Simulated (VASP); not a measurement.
# BePd (P4/mmm) in VASP: notebook, part 2 of 2

VASP 6.6.1. The steps go on from the part before.

## (3) Single point, r2SCAN (strain -0.030 along x and y, +0.030 along z)

Input file POSCAR:

```
BePd
1.0
    2.7286100000      0.0000000000      0.0000000000
    0.0000000000      2.7286100000      0.0000000000
    0.0000000000      0.0000000000      2.8973900000
Be Pd
1 1
Direct
    0.0000000000      0.0000000000      0.0000000000
    0.5000000000      0.5000000000      0.5000000000
```

Input file INCAR.step1:

```
  PREC = Accurate
  ENCUT = 520
  ISMEAR = 0
  SIGMA = 0.15
  LREAL = False
  LASPH = True
  NELM = 100
  NBANDS = 13
  GGA = PE
  ALGO = Normal
  EDIFF = 1E-4
  LWAVE = True
  LCHARG = False
```

Input file INCAR.step2:

```
  PREC = Accurate
  ENCUT = 520
  EDIFF = 1E-6
  ISMEAR = 0
  SIGMA = 0.15
  LREAL = False
  LASPH = True
  NELM = 100
  ALGO = Normal
  ISIF = 2
  LWAVE = False
  LCHARG = False
  METAGGA = R2SCAN
  LMIXTAU = True
  NBANDS = 13
  ISTART = 1
```

Input file KPOINTS:

```
Automatic mesh
0
Gamma
  16 16 16
```

Potentials or basis: VASP PAW PBE potentials, release 64 (Be, Pd).

The run is started by

```bash
cat potpaw_PBE.64/Be/POTCAR potpaw_PBE.64/Pd/POTCAR > POTCAR
cp INCAR.step1 INCAR
mpirun -np 1 vasp_std > vasp.out
cp INCAR.step2 INCAR
mpirun -np 1 vasp_std > vasp.out
```

OUTCAR:

```text
PREC = Accurate
   ENCUT = 520
   EDIFF = 1E-6
   ISMEAR = 0
   LREAL = False
   LASPH = True
   NELM = 100
   ISIF = 2
   METAGGA = R2SCAN
   ISTART = 1

 ion  position               nearest neighbor table
   1  0.000  0.000  0.000-   2 2.41   2 2.41   2 2.41   2 2.41   2 2.41   2 2.41   2 2.41   2 2.41

   2  0.500  0.500  0.500-   1 2.41   1 2.41   1 2.41   1 2.41   1 2.41   1 2.41   1 2.41   1 2.41

  LATTYP: Found a simple tetragonal cell.
 ALAT       =     2.7286100000
 C/A-ratio  =     1.0618556701

  Lattice vectors:

 A1 = (   2.7286100000,   0.0000000000,   0.0000000000)
 A2 = (   0.0000000000,   2.7286100000,   0.0000000000)
 A3 = (   0.0000000000,   0.0000000000,   2.8973900000)

Analysis of symmetry for initial positions (statically):
=====================================================================
 Subroutine PRICEL returns:
 Original cell was already a primitive cell.

 Routine SETGRP: Setting up the symmetry group for a
 simple tetragonal supercell.

 Subroutine GETGRP returns: Found 16 space group operations
 (whereof 16 operations were pure point group operations)
 out of a pool of 16 trial point group operations.

The static configuration has the point symmetry D_4h.

[... 174 lines left out ...]
      6       7.9640      2.00000
      7      14.9799      0.00000
      8      16.8998      0.00000
      9      16.8998      0.00000
     10      24.7457      0.00000
     11      25.6443      0.00000
     12      29.0759      0.00000
     13      31.2535      0.00000
[... 354 lines left out ...]
  band No.  band energies     occupation
      1       3.1763      2.00000
      2       4.6143      2.00000
      3       5.1020      2.00000
      4       5.7405      2.00000
      5       6.9653      2.00000
      6       7.6265      2.00000
      7      10.6352      0.00031
      8      19.9879      0.00000
      9      20.8020      0.00000
     10      23.6778      0.00000
     11      24.0036      0.00000
     12      25.4886      0.00000
     13      28.3035      0.00000

 [... further k-points ...]

------------------------ aborting loop because EDIFF is reached ----------------------------------------

  FORCE on cell =-STRESS in cart. coord.  units (eV):
  Direction    XX          YY          ZZ          XY          YZ          ZX
  --------------------------------------------------------------------------------------
  -------------------------------------------------------------------------------------
  Total        1.1501330      1.1501330      0.6475106      0.0000000     -0.0000000      0.0000000
  in kB       85.4218106     85.4218106     48.0914191      0.0000000     -0.0000000      0.0000000
  external PRESSURE =      72.9783468 kB  Pullay stress =       0.0000000 kB

 VOLUME and BASIS-vectors are now :
 -----------------------------------------------------------------------------
  energy-cutoff  :      520.00
  volume of cell :       21.57
      direct lattice vectors                 reciprocal lattice vectors
     2.728610000  0.000000000  0.000000000     0.366486966  0.000000000  0.000000000
     0.000000000  2.728610000  0.000000000     0.000000000  0.366486966  0.000000000
     0.000000000  0.000000000  2.897390000     0.000000000  0.000000000  0.345138211

 POSITION                                       TOTAL-FORCE (eV/Angst)
 -----------------------------------------------------------------------------------
      0.00000      0.00000      0.00000         0.000000      0.000000      0.000000
      1.36431      1.36431      1.44870         0.000000      0.000000      0.000000
 -----------------------------------------------------------------------------------
    total drift:                               -0.000000      0.000000      0.000000

  FREE ENERGIE OF THE ION-ELECTRON SYSTEM (eV)
  ---------------------------------------------------
  free  energy   TOTEN  =       -28.4428296891 eV

  energy  without entropy=      -28.4382967941  energy(sigma->0) =      -28.44056324
```

OUTCAR.step1:

```text
PREC = Accurate
   ENCUT = 520
   ISMEAR = 0
   LREAL = False
   LASPH = True
[... 607 lines left out ...]
      0.00000      0.00000      0.00000         0.000000      0.000000      0.000000
      1.36431      1.36431      1.44870         0.000000      0.000000      0.000000
 -----------------------------------------------------------------------------------
    total drift:                               -0.000000      0.000000      0.000000

  FREE ENERGIE OF THE ION-ELECTRON SYSTEM (eV)
  ---------------------------------------------------
  free  energy   TOTEN  =       -10.1110111925 eV

  energy  without entropy=      -10.1061369563  energy(sigma->0) =      -10.10857407
```

OSZICAR.step1:

```text
N       E                     dE             d eps       ncg     rms          rms(c)
DAV:   1     0.487878880986E+02    0.48788E+02   -0.63407E+03 10618   0.879E+02
DAV:   2    -0.100131678166E+02   -0.58801E+02   -0.55248E+02 12660   0.189E+02
DAV:   3    -0.110587220345E+02   -0.10456E+01   -0.10433E+01 12845   0.254E+01
DAV:   4    -0.110652231108E+02   -0.65011E-02   -0.65005E-02 12779   0.229E+00
DAV:   5    -0.110653511583E+02   -0.12805E-03   -0.12805E-03 13176   0.311E-01    0.106E+01
DAV:   6    -0.102218203819E+02    0.84353E+00   -0.72762E+00 11870   0.199E+01    0.329E+00
DAV:   7    -0.101287669918E+02    0.93053E-01   -0.46782E-01 11520   0.565E+00    0.197E+00
DAV:   8    -0.101120401428E+02    0.16727E-01   -0.43880E-03 12955   0.488E-01    0.453E-01
DAV:   9    -0.101110026385E+02    0.10375E-02   -0.13635E-03 13357   0.235E-01    0.343E-02
DAV:  10    -0.101110111925E+02   -0.85541E-05   -0.21860E-05  6845   0.421E-02
   1 F= -.10111011E+02 E0= -.10108574E+02  d E =-.487424E-02
```

Run time: 1.8 min. Hardware: 1 thread of Intel Xeon 6975P-C (Granite Rapids), shared host; peak memory 0.23 GiB.

What came out:

| Item | Value |
| --- | --- |
| Free energy | -28.4428 eV |
| Pressure | 7.3 GPa |
| Band gap on the k mesh | zero (band 6 reaches 15.60 eV, above the bottom of band 7 at 8.80 eV) |

Caveat: the cell differs from its parent crystal (strain -0.030 along x and y, +0.030 along z); the PAW data sets were made with another functional, which shifts forces and pressure a little.

## (4) Single point, r2SCAN (strain +0.000 along x and y, -0.030 along z)

Input file POSCAR:

```
BePd
1.0
    2.8130000000      0.0000000000      0.0000000000
    0.0000000000      2.8130000000      0.0000000000
    0.0000000000      0.0000000000      2.7286100000
Be Pd
1 1
Direct
    0.0000000000      0.0000000000      0.0000000000
    0.5000000000      0.5000000000      0.5000000000
```

Input file INCAR.step1:

```
PREC = Accurate
ENCUT = 520
ISMEAR = 0
SIGMA = 0.15
LREAL = False
LASPH = True
NELM = 80
NBANDS = 13
GGA = PE
ALGO = Normal
EDIFF = 1E-4
LWAVE = True
LCHARG = False
```

Input file INCAR.step2:

```
PREC = Accurate
ENCUT = 520
EDIFF = 1E-6
ISMEAR = 0
SIGMA = 0.15
LREAL = False
LASPH = True
NELM = 80
ALGO = Normal
ISIF = 2
LWAVE = False
LCHARG = False
METAGGA = R2SCAN
LMIXTAU = True
NBANDS = 13
ISTART = 1
```

KPOINTS is that of step 3.

Potentials or basis: VASP PAW PBE potentials, release 64 (Be, Pd).

The run is started by

```bash
cat potpaw_PBE.64/Be/POTCAR potpaw_PBE.64/Pd/POTCAR > POTCAR
cp INCAR.step1 INCAR
mpirun -np 1 vasp_std > vasp.out
cp INCAR.step2 INCAR
mpirun -np 1 vasp_std > vasp.out
```

OUTCAR:

```text
PREC = Accurate
   ENCUT = 520
   EDIFF = 1E-6
   ISMEAR = 0
   LREAL = False
   LASPH = True
   NELM = 80
   ISIF = 2
   METAGGA = R2SCAN
   ISTART = 1

 ion  position               nearest neighbor table
   1  0.000  0.000  0.000-   2 2.41   2 2.41   2 2.41   2 2.41   2 2.41   2 2.41   2 2.41   2 2.41

   2  0.500  0.500  0.500-   1 2.41   1 2.41   1 2.41   1 2.41   1 2.41   1 2.41   1 2.41   1 2.41

  LATTYP: Found a simple tetragonal cell.
 ALAT       =     2.8130000000
 C/A-ratio  =     0.9700000000

  Lattice vectors:

 A1 = (   2.8130000000,   0.0000000000,   0.0000000000)
 A2 = (   0.0000000000,   2.8130000000,   0.0000000000)
 A3 = (   0.0000000000,   0.0000000000,   2.7286100000)

Analysis of symmetry for initial positions (statically):
=====================================================================
 Subroutine PRICEL returns:
 Original cell was already a primitive cell.

 Routine SETGRP: Setting up the symmetry group for a
 simple tetragonal supercell.

 Subroutine GETGRP returns: Found 16 space group operations
 (whereof 16 operations were pure point group operations)
 out of a pool of 16 trial point group operations.

[... 168 lines left out ...]
 Fermi energy:        10.2830486754

 k-point     1 :       0.0000    0.0000    0.0000
  band No.  band energies     occupation
      1      -0.2038      2.00000
      2       4.1716      2.00000
      3       4.2599      2.00000
      4       7.6532      2.00000
      5       7.8080      2.00000
      6       7.8080      2.00000
      7      15.8930      0.00000
      8      15.8930      0.00000
      9      16.8951      0.00000
     10      25.1327      0.00000
     11      25.3842      0.00000
     12      28.8818      0.00000
     13      31.2199      0.00000
[... 354 lines left out ...]
  band No.  band energies     occupation
      1       3.0165      2.00000
      2       4.3734      2.00000
      3       4.8960      2.00000
      4       6.3672      2.00000
      5       6.6067      2.00000
      6       7.7638      2.00000
      7      10.1219      1.87136
      8      19.4762      0.00000
      9      21.7041      0.00000
     10      22.8192      0.00000
     11      24.4708      0.00000
     12      27.4153      0.00000
     13      27.8482      0.00000

 [... further k-points ...]
[... 5 lines left out ...]
  --------------------------------------------------------------------------------------
  -------------------------------------------------------------------------------------
  Total        0.7382349      0.7382349      1.2739718      0.0000000      0.0000000      0.0000000
  in kB       54.7802782     54.7802782     94.5343116      0.0000000      0.0000000      0.0000000
  external PRESSURE =      68.0316227 kB  Pullay stress =       0.0000000 kB

 VOLUME and BASIS-vectors are now :
 -----------------------------------------------------------------------------
  energy-cutoff  :      520.00
  volume of cell :       21.59
      direct lattice vectors                 reciprocal lattice vectors
     2.813000000  0.000000000  0.000000000     0.355492357  0.000000000  0.000000000
     0.000000000  2.813000000  0.000000000     0.000000000  0.355492357  0.000000000
     0.000000000  0.000000000  2.728610000     0.000000000  0.000000000  0.366486966

 POSITION                                       TOTAL-FORCE (eV/Angst)
 -----------------------------------------------------------------------------------
      0.00000      0.00000      0.00000         0.000000      0.000000      0.000000
      1.40650      1.40650      1.36431         0.000000      0.000000      0.000000
 -----------------------------------------------------------------------------------
    total drift:                                0.000000     -0.000000     -0.000000

  FREE ENERGIE OF THE ION-ELECTRON SYSTEM (eV)
  ---------------------------------------------------
  free  energy   TOTEN  =       -28.4451189869 eV

  energy  without entropy=      -28.4370185209  energy(sigma->0) =      -28.44106875
```

OUTCAR.step1:

```text
PREC = Accurate
   ENCUT = 520
   ISMEAR = 0
   LREAL = False
   LASPH = True
[... 608 lines left out ...]
      0.00000      0.00000      0.00000         0.000000      0.000000      0.000000
      1.40650      1.40650      1.36431         0.000000      0.000000      0.000000
 -----------------------------------------------------------------------------------
    total drift:                                0.000000     -0.000000     -0.000000

  FREE ENERGIE OF THE ION-ELECTRON SYSTEM (eV)
  ---------------------------------------------------
  free  energy   TOTEN  =       -10.1143159990 eV

  energy  without entropy=      -10.1057696838  energy(sigma->0) =      -10.11004284
```

Run time: 91 s. Hardware: 1 thread of Intel Xeon 6975P-C (Granite Rapids), shared host; peak memory 0.23 GiB.

What came out:

```
Free energy            : -28.4451 eV
Pressure               : 6.8 GPa
Band gap on the k mesh : zero (band 6 reaches 15.57 eV, above the bottom of band 7 at 8.80 eV)
```

Caveat: the cell differs from its parent crystal (strain +0.000 along x and y, -0.030 along z); the PAW data sets were made with another functional, which shifts forces and pressure a little.

## (5) Summary

```csv
cell,gap on the mesh (eV),pressure (GPa)
"a = 2.729, b = 2.729, c = 2.855 Å, 2 atoms",none,10.4
"a = 2.729, b = 2.729, c = 2.897 Å, 2 atoms",none,7.3
"a = 2.813, b = 2.813, c = 2.729 Å, 2 atoms",none,6.8
```

Alike in all rows: task single point; level r2SCAN; potentials or basis VASP PAW PBE potentials, release 64 (Be, Pd); no spin polarisation; k mesh 16 × 16 × 16; cutoff (eV) 520; smearing gaussian 0.15 eV.

Caveats: the PAW data sets were made with another functional, which shifts forces and pressure a little.

Absolute energies hang on the potentials; compare differences alone.
